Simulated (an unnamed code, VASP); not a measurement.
# NiH in two plane-wave programs, part 2 of 2

Wanted: the spread between two codes on one cell, functional and k mesh. The cell is taken from a series of runs on this material, whose earlier steps may have relaxed, scaled, displaced or heated it; both programs get it as it stands.

VASP 6.6.1 and the unnamed code.

So far: The starting structure; VASP: zone-centre phonons, PBEsol.

## 3. The unnamed code: zone-centre phonons, PBEsol

Level of this step: the unnamed code beside VASP: Kohn-Sham DFT, plane waves, PBEsol (unnamed code).

The unnamed code runs on its default PAW (the set named soft_2) files.

The same cell, functional, mesh and smearing now go to the unnamed code, which takes its cutoff from its data sets.

input.yaml

```yaml
crystal:
  lattice:
    - [-1.8348434084, 0.0, 1.8348434084]
    - [0.0, 1.8348434084, 1.8348434084]
    - [-1.8348434084, 1.8348434084, 0.0]
  atoms:
    - { symbol: Ni, position: [0.0, 0.0, 0.0] }
    - { symbol: H, position: [0.5, 0.5, 0.5] }
kpoints:
  mp_grid: { grid: [21, 21, 21] }
hamiltonian:
  xc: pbesol
scf:
  occupations: { method: methfessel_paxton, width: 0.15 }
output:
  eigenvalues: true
phonons:
  method: dfpt
  qmesh: [3, 3, 3]
  temperatures: { t_max: 1000, t_step: 50 }
  qpath:
    path:
      - [[0.0, 0.0, 0.0], [0.0, 0.5, 0.5], [0.0, 0.625, 0.375]]
      - [[-0.375, 0.375, 0.0], [0.0, 0.0, 0.0], [0.0, 0.5, 0.0], [-0.25, 0.5, 0.25], [0.0, 0.5, 0.5]]
    npoints: 12
```

Command:

```console
dft run input.yaml --threads 2 --pin off --max-ram 5120MiB --backend cpu --events-out ev --progress --plain --runs-dir out
```

Numbers of over 12 decimals in the logs are rounded to 6 here.

Log:

```text
Engine: dft, x86_64-unknown-linux-gnu
Pseudopotentials: kind: paw
Pseudopotential: Ni, paw, valence charge 18, recommended cutoff 420 eV (normal), Ni.paw
Pseudopotential: H, paw, valence charge 1, recommended cutoff 420 eV (normal), H.paw
Functional definition: PBEsol
  exchange = pbesol_x
  correlation = pbesol_c
Crystal: 2 atoms, lattice volume = 12.355 Å³
Basis set: ecut = 420 eV, 259 PW (Γ), exchange–correlation on 36×36×36 points (8 copies of the dense FFT grid, shifted against one another)
Bands: 14, of which v1, the nominal top of the filled ones, is band 10 counted from 1 (9 counted from 0)
Symmetry: 48 space group operations
k-points: 286 of 9261
Non-local potential: Ni, projectors of the file, l = 0: 3, l = 1: 2, l = 2: 3, l = 3: 1
Non-local potential: H, projectors of the file, l = 0: 2, l = 1: 1
PAW form: soft (Blöchl's): semilocal exchange-correlation on the pseudo side does not see the compensation charge
PAW frozen core: Ni, regenerated for the run's functional, and the local potential with it (the file was generated under x = pbe(κ = 0.804, μ = 0.219515), c = pbe(β = 0.066725))
PAW one-centre angular grid: Ni, 590 points (default); XC on 64 Gauss nodes
PAW one-centre angular grid: H, 110 points (default); XC on 64 Gauss nodes
Initial density: superposition of atomic densities (neutral atoms: chi_scale 0, normalization atom), corrected by the library's trained network
Initial wavefunctions: pseudopotential atomic-orbital guess
Functional: x = pbesol(κ = 0.804, μ = 0.123457), c = pbesol(β = 0.046)
SCF iter   1: F=—  HF=-5820.859269 eV  |F-HF|=—  |Δ(HF+E_count)|=         —  Δρ=1.75e-2  dr2=1.72e-2  ethr=1.77e-3  ⟨swp⟩=4.8  Hψ=19184  notcnv=0
preconditioner: auto → none  [metal: Δε(μ)=0.028 eV  Ē_g=14.422 eV  σ=0.150 eV  W_gap=0.16  n_scr=0 (ndim 8)  ℏωp=35.0 eV  f_vac=0.000  D(μ)=0.82/eV (n_scr^D=14)]
SCF iter   2: F=—  HF=-5820.854937 eV  |F-HF|=—  |Δ(HF+E_count)|=   4.33e-3  S|Δr|=    0.00e0  Δρ=3.27e-3  dr2=6.64e-4  ethr=9.07e-5  ⟨swp⟩=2.4  Hψ=7595  notcnv=0
SCF iter   3: F=—  HF=-5820.854933 eV  |F-HF|=—  |Δ(HF+E_count)|=   3.41e-6  S|Δr|=    0.00e0  Δρ=1.15e-3  dr2=9.12e-5  ethr=3.50e-6  ⟨swp⟩=1.7  Hψ=4710  notcnv=0
SCF iter   4: F=—  HF=-5820.854941 eV  |F-HF|=—  |Δ(HF+E_count)|=   7.47e-6  S|Δr|=    0.00e0  Δρ=1.04e-4  dr2=6.82e-7  ethr=4.80e-7  ⟨swp⟩=2.1  Hψ=4637  notcnv=0
SCF iter   5: F=—  HF=-5820.854938 eV  |F-HF|=—  |Δ(HF+E_count)|=   2.51e-6  S|Δr|=    0.00e0  Δρ=1.46e-5  dr2=1.11e-8  ethr=3.59e-9  ⟨swp⟩=2.1  Hψ=6216  notcnv=0
SCF iter   6: F=—  HF=-5820.854938 eV  |F-HF|=—  |Δ(HF+E_count)|=   2.61e-9  S|Δr|=    0.00e0  Δρ=7.41e-7  dr2=2.04e-11  ethr=5.86e-11  ⟨swp⟩=2.5  Hψ=6421  notcnv=0
SCF iter   7: F=-5820.854938 eV  HF=-5820.854938 eV  |F-HF|=3.64e-12  |Δ(HF+E_count)|=  1.46e-11  S|Δr|=    0.00e0  Δρ=2.51e-7  dr2=3.04e-12  ethr=1.00e-12  ⟨swp⟩=6.4  Hψ=17127  notcnv=0
SCF 1 converged in 7 iterations: F = -5820.854938 eV  dr2 = 3.04e-12
  greatest PAW one-centre occupation: 1.001 electrons in one spin orbital (limit 2), on the Ni atom at site 0 (counted from 0), in its partial waves of l = 1
phonons: the bands overlap, so this run is a metal and interpolates without the dipole-dipole term. If the crystal is really an insulator or semiconductor, its LO-TO splitting is missing
NSCF: frozen V_eff on 286 k-points
NSCF: frozen V_eff on 726 k-points
DFPT response loops at q = (0, 0, 0) (fractional): preconditioner auto → Kerker (q_TF=auto, 2.931 Å⁻¹) (partly filled bands, converged f_vac=0.000); β = 1.00, the filter's whole step (`scf.mixing.beta` (0.50) is not read by the response loops under this deck's `scf.mixing.preconditioner`; to damp them name `kerker` or `kerker_dos`, under which they read `scf.mixing.beta`, and type it under 1.00, their step now; both keys bind the ground state too); Broyden in place of MSR1
NSCF: frozen V_eff on 9702 k-points
DFPT response loops at q = (0, 0, 0.333333) (fractional): mixed as the last ones told, above
NSCF: frozen V_eff on 5082 k-points
DFPT response loops at q = (0, 0.333333, 0.333333) (fractional): mixed as the last ones told, above
NSCF: frozen V_eff on 9702 k-points
DFPT response loops at q = (0, 0.333333, -0.333333) (fractional): mixed as the last ones told, above
SCF converged after 7 iterations
Stability not checked: this state was not tested for a lower state beside it, because cold or Methfessel-Paxton smearing, or corrected tetrahedra, fill the levels in a way that the test cannot read (fill_not_monotonic; see scf.lower_state_search)
Free energy (F): -5820.854938 eV
Harris-Foulkes:  -5820.854938 eV  (|F-HF|=3.64e-12)
Internal energy: -5820.854825 eV  (E = F + TS)
E sigma→0 (E₀):  -5820.854910 eV
Entropy (-TS):   -0.000114 eV (-0.057 meV/atom)
Fermi energy:    17.437647 eV
--- Per-component energies (eV) ---
  E_band       = -288.266495
  E_kinetic    = 299.324974
  E_local      = -3561.388448  (includes V_loc(G=0)·N_el)
  E_nonlocal   = 642.949181
  E_hartree    = 1492.357670
  E_xc         = -94.100816
  E_vxc        = -121.911973  (∫ρ·V_xc dr)
  E_paw        = -1599.729461  (= ΣΔE_a)
  E_vpaw       = -531.954958  (= ΣTr[D̂ρ^β])
  E_aug_tail   = -0.000737  (compensation charges beyond the density's cutoff)
  E_ewald      = -3000.464476
  E_core_change = 0.197289  (= ΣΔE_core)
  E_smearing   = -0.000114  (= −TS)
  E_closure    = 0.000000  (closes the sum)
  Σ components = -5820.854938   (vs F -5820.854938, Δ=0.00e0)
--- Band table (eV; the first three rows and the last of 286) ---
  k-point 0: bands = [... 6 lower, 15.3040, 15.3040, 16.1794, 16.1794, 32.5210, 38.5412, 38.7362, 38.7362]
  k-point 1: bands = [... 6 lower, 15.3223, 15.3223, 16.1680, 16.1680, 32.0911, 38.0271, 38.6694, 38.6694]
  k-point 2: bands = [... 6 lower, 15.3703, 15.3703, 16.1411, 16.1411, 30.9927, 36.8650, 38.5008, 38.5008]
  k-point 285: bands = [... 6 lower, 14.4920, 15.9476, 17.1437, 20.5290, 22.6076, 23.1582, 25.4825, 40.1831]
--- Phonons (Γ-DFPT): 2 representative perturbations + reference (Σ response iterations 7) ---
  ASR residual: 1.011e-4 → 0.000e0 eV/Å²; symmetrization residual: 3.416e-8 eV/Å²
  ASR residual per site (eV/Å²): 1.01e-4 9.50e-6
  Γ frequencies (cm⁻¹): 0.00 0.00 0.00 603.60 603.60 603.60
--- Phonons (arbitrary-q DFPT): 4 irreducible q on the 3×3×3 mesh ---
  q = [0.0000, 0.0000, 0.0000] (star 1, of the zone-centre solve; hermiticity 5.14e-8, symmetrization 6.38e-12): -0.00 -0.00 0.00 603.60 603.60 603.60
  q = [0.0000, 0.0000, 0.3333] (star 8, 2 solved perturbations on 4851 of 9261 k-point pairs; hermiticity 2.55e-8, symmetrization 3.32e-12): 129.19 129.19 249.74 695.40 695.40 878.26
  q = [0.0000, 0.3333, 0.3333] (star 6, 4 solved perturbations in 7854 linear systems a pass and spin channel, the states on 2541 of 9261 k-point pairs; hermiticity 2.73e-8, symmetrization 2.82e-11): 162.06 162.06 234.72 637.78 637.78 812.36
  q = [0.0000, 0.3333, -0.3333] (star 12, 4 solved perturbations in 14784 linear systems a pass and spin channel, the states on 4851 of 9261 k-point pairs; hermiticity 2.03e-8, symmetrization 2.63e-13): 169.68 218.87 244.43 701.98 738.72 841.39
  sum rule: each row above includes the acoustic sum rule's correction from the zone centre's row sums; it moved no ω² by more than (1.60 cm⁻¹)²
  mesh force constants: q→R imaginary residual 1.89e-16; ASR residual 1.011e-4 → 0.000e0 eV/Å²; symmetrization residual 5.329e-15 eV/Å²
  interpolated dispersion: 74 rows × 6 modes
  density of states and harmonic sums: on the 30×30×30 q-mesh, interpolated from the force constants of a 3×3×3 supercell (no non-analytic term)
  largest difference from the sums on the solved wave vectors: F 2.16e-2 eV, S 3.11e-5 and C_V 9.56e-6 eV/K
  zero-point energy: 0.172429 eV/cell   skipped modes (ω ≤ 0): 3   left out of the sums: 1.85e-5 of the cell's modes: C_V's classical limit lies that fraction below 3 k_B per atom; for a crystal, a wire or a layer, F and S can be off by more, and a phonons.interpolated_qmesh denser along its periods is the remedy for the sampling
```

Run time: 1.8 min. Hardware: 2 threads of AMD EPYC 9R45 (Zen 5), shared host; peak memory 2.5 GiB.

## 4. Side by side

Known differences besides the potentials themselves: VASP's run holds the zone centre alone; the data sets hold 19 valence electrons in the unnamed code (on its default PAW (the set named soft_2) files) and 11 in VASP; the cutoff is 420 eV in the unnamed code and 600 eV in VASP; the unnamed code makes its cores anew for this functional, VASP keeps those of its PBE data sets. Total energies have different zeros and are not compared.

The two programs side by side:

| quantity | unnamed code | VASP | difference |
| --- | --- | --- | --- |
| optical mode 1 to 3 (cm⁻¹) | 603.6 | 619.3 | -2.54 % |

Modes are paired by rising frequency, not by their patterns, so a pair may set unlike modes beside each other; they are those without the splitting of longitudinal modes.

## 5. Outcome

| Quantity | Value |
| --- | --- |
| r.m.s. difference of the optical zone-centre modes, each program's sorted by frequency (zone-centre phonons, PBEsol) | 16 cm⁻¹ |
| difference in optical mode 1 to 3 (zone-centre phonons, PBEsol) | -2.5 % |

The r.m.s. difference of the optical zone-centre modes, each program's sorted by frequency is 16 cm⁻¹ (zone-centre phonons, PBEsol). The data sets hold unlike numbers of valence electrons (19 in the unnamed code and 11 in VASP), so part of the differences may come from the potentials. Among the rows given in per cent, the largest difference of the zone-centre phonons, PBEsol pair is in optical mode 1 to 3, -2.5 %. How closely two codes agree says nothing of how well the functional describes the real material.

[Lines on the potential files, build, host, timing and source positions are cut from VASP's logs without a mark.]

[Logs are printed without paths, hosts, clocks, repeated set-up lines and the standing remarks that a program may print on its own settings, such as how far it seeks lower states.]

[Hosts, paths, dates, database ids (printed as entryN), source tags and the programs' standing remarks are cut or masked in the printed files.]

[VASP runs that did not converge can be left out without a line of their own.]
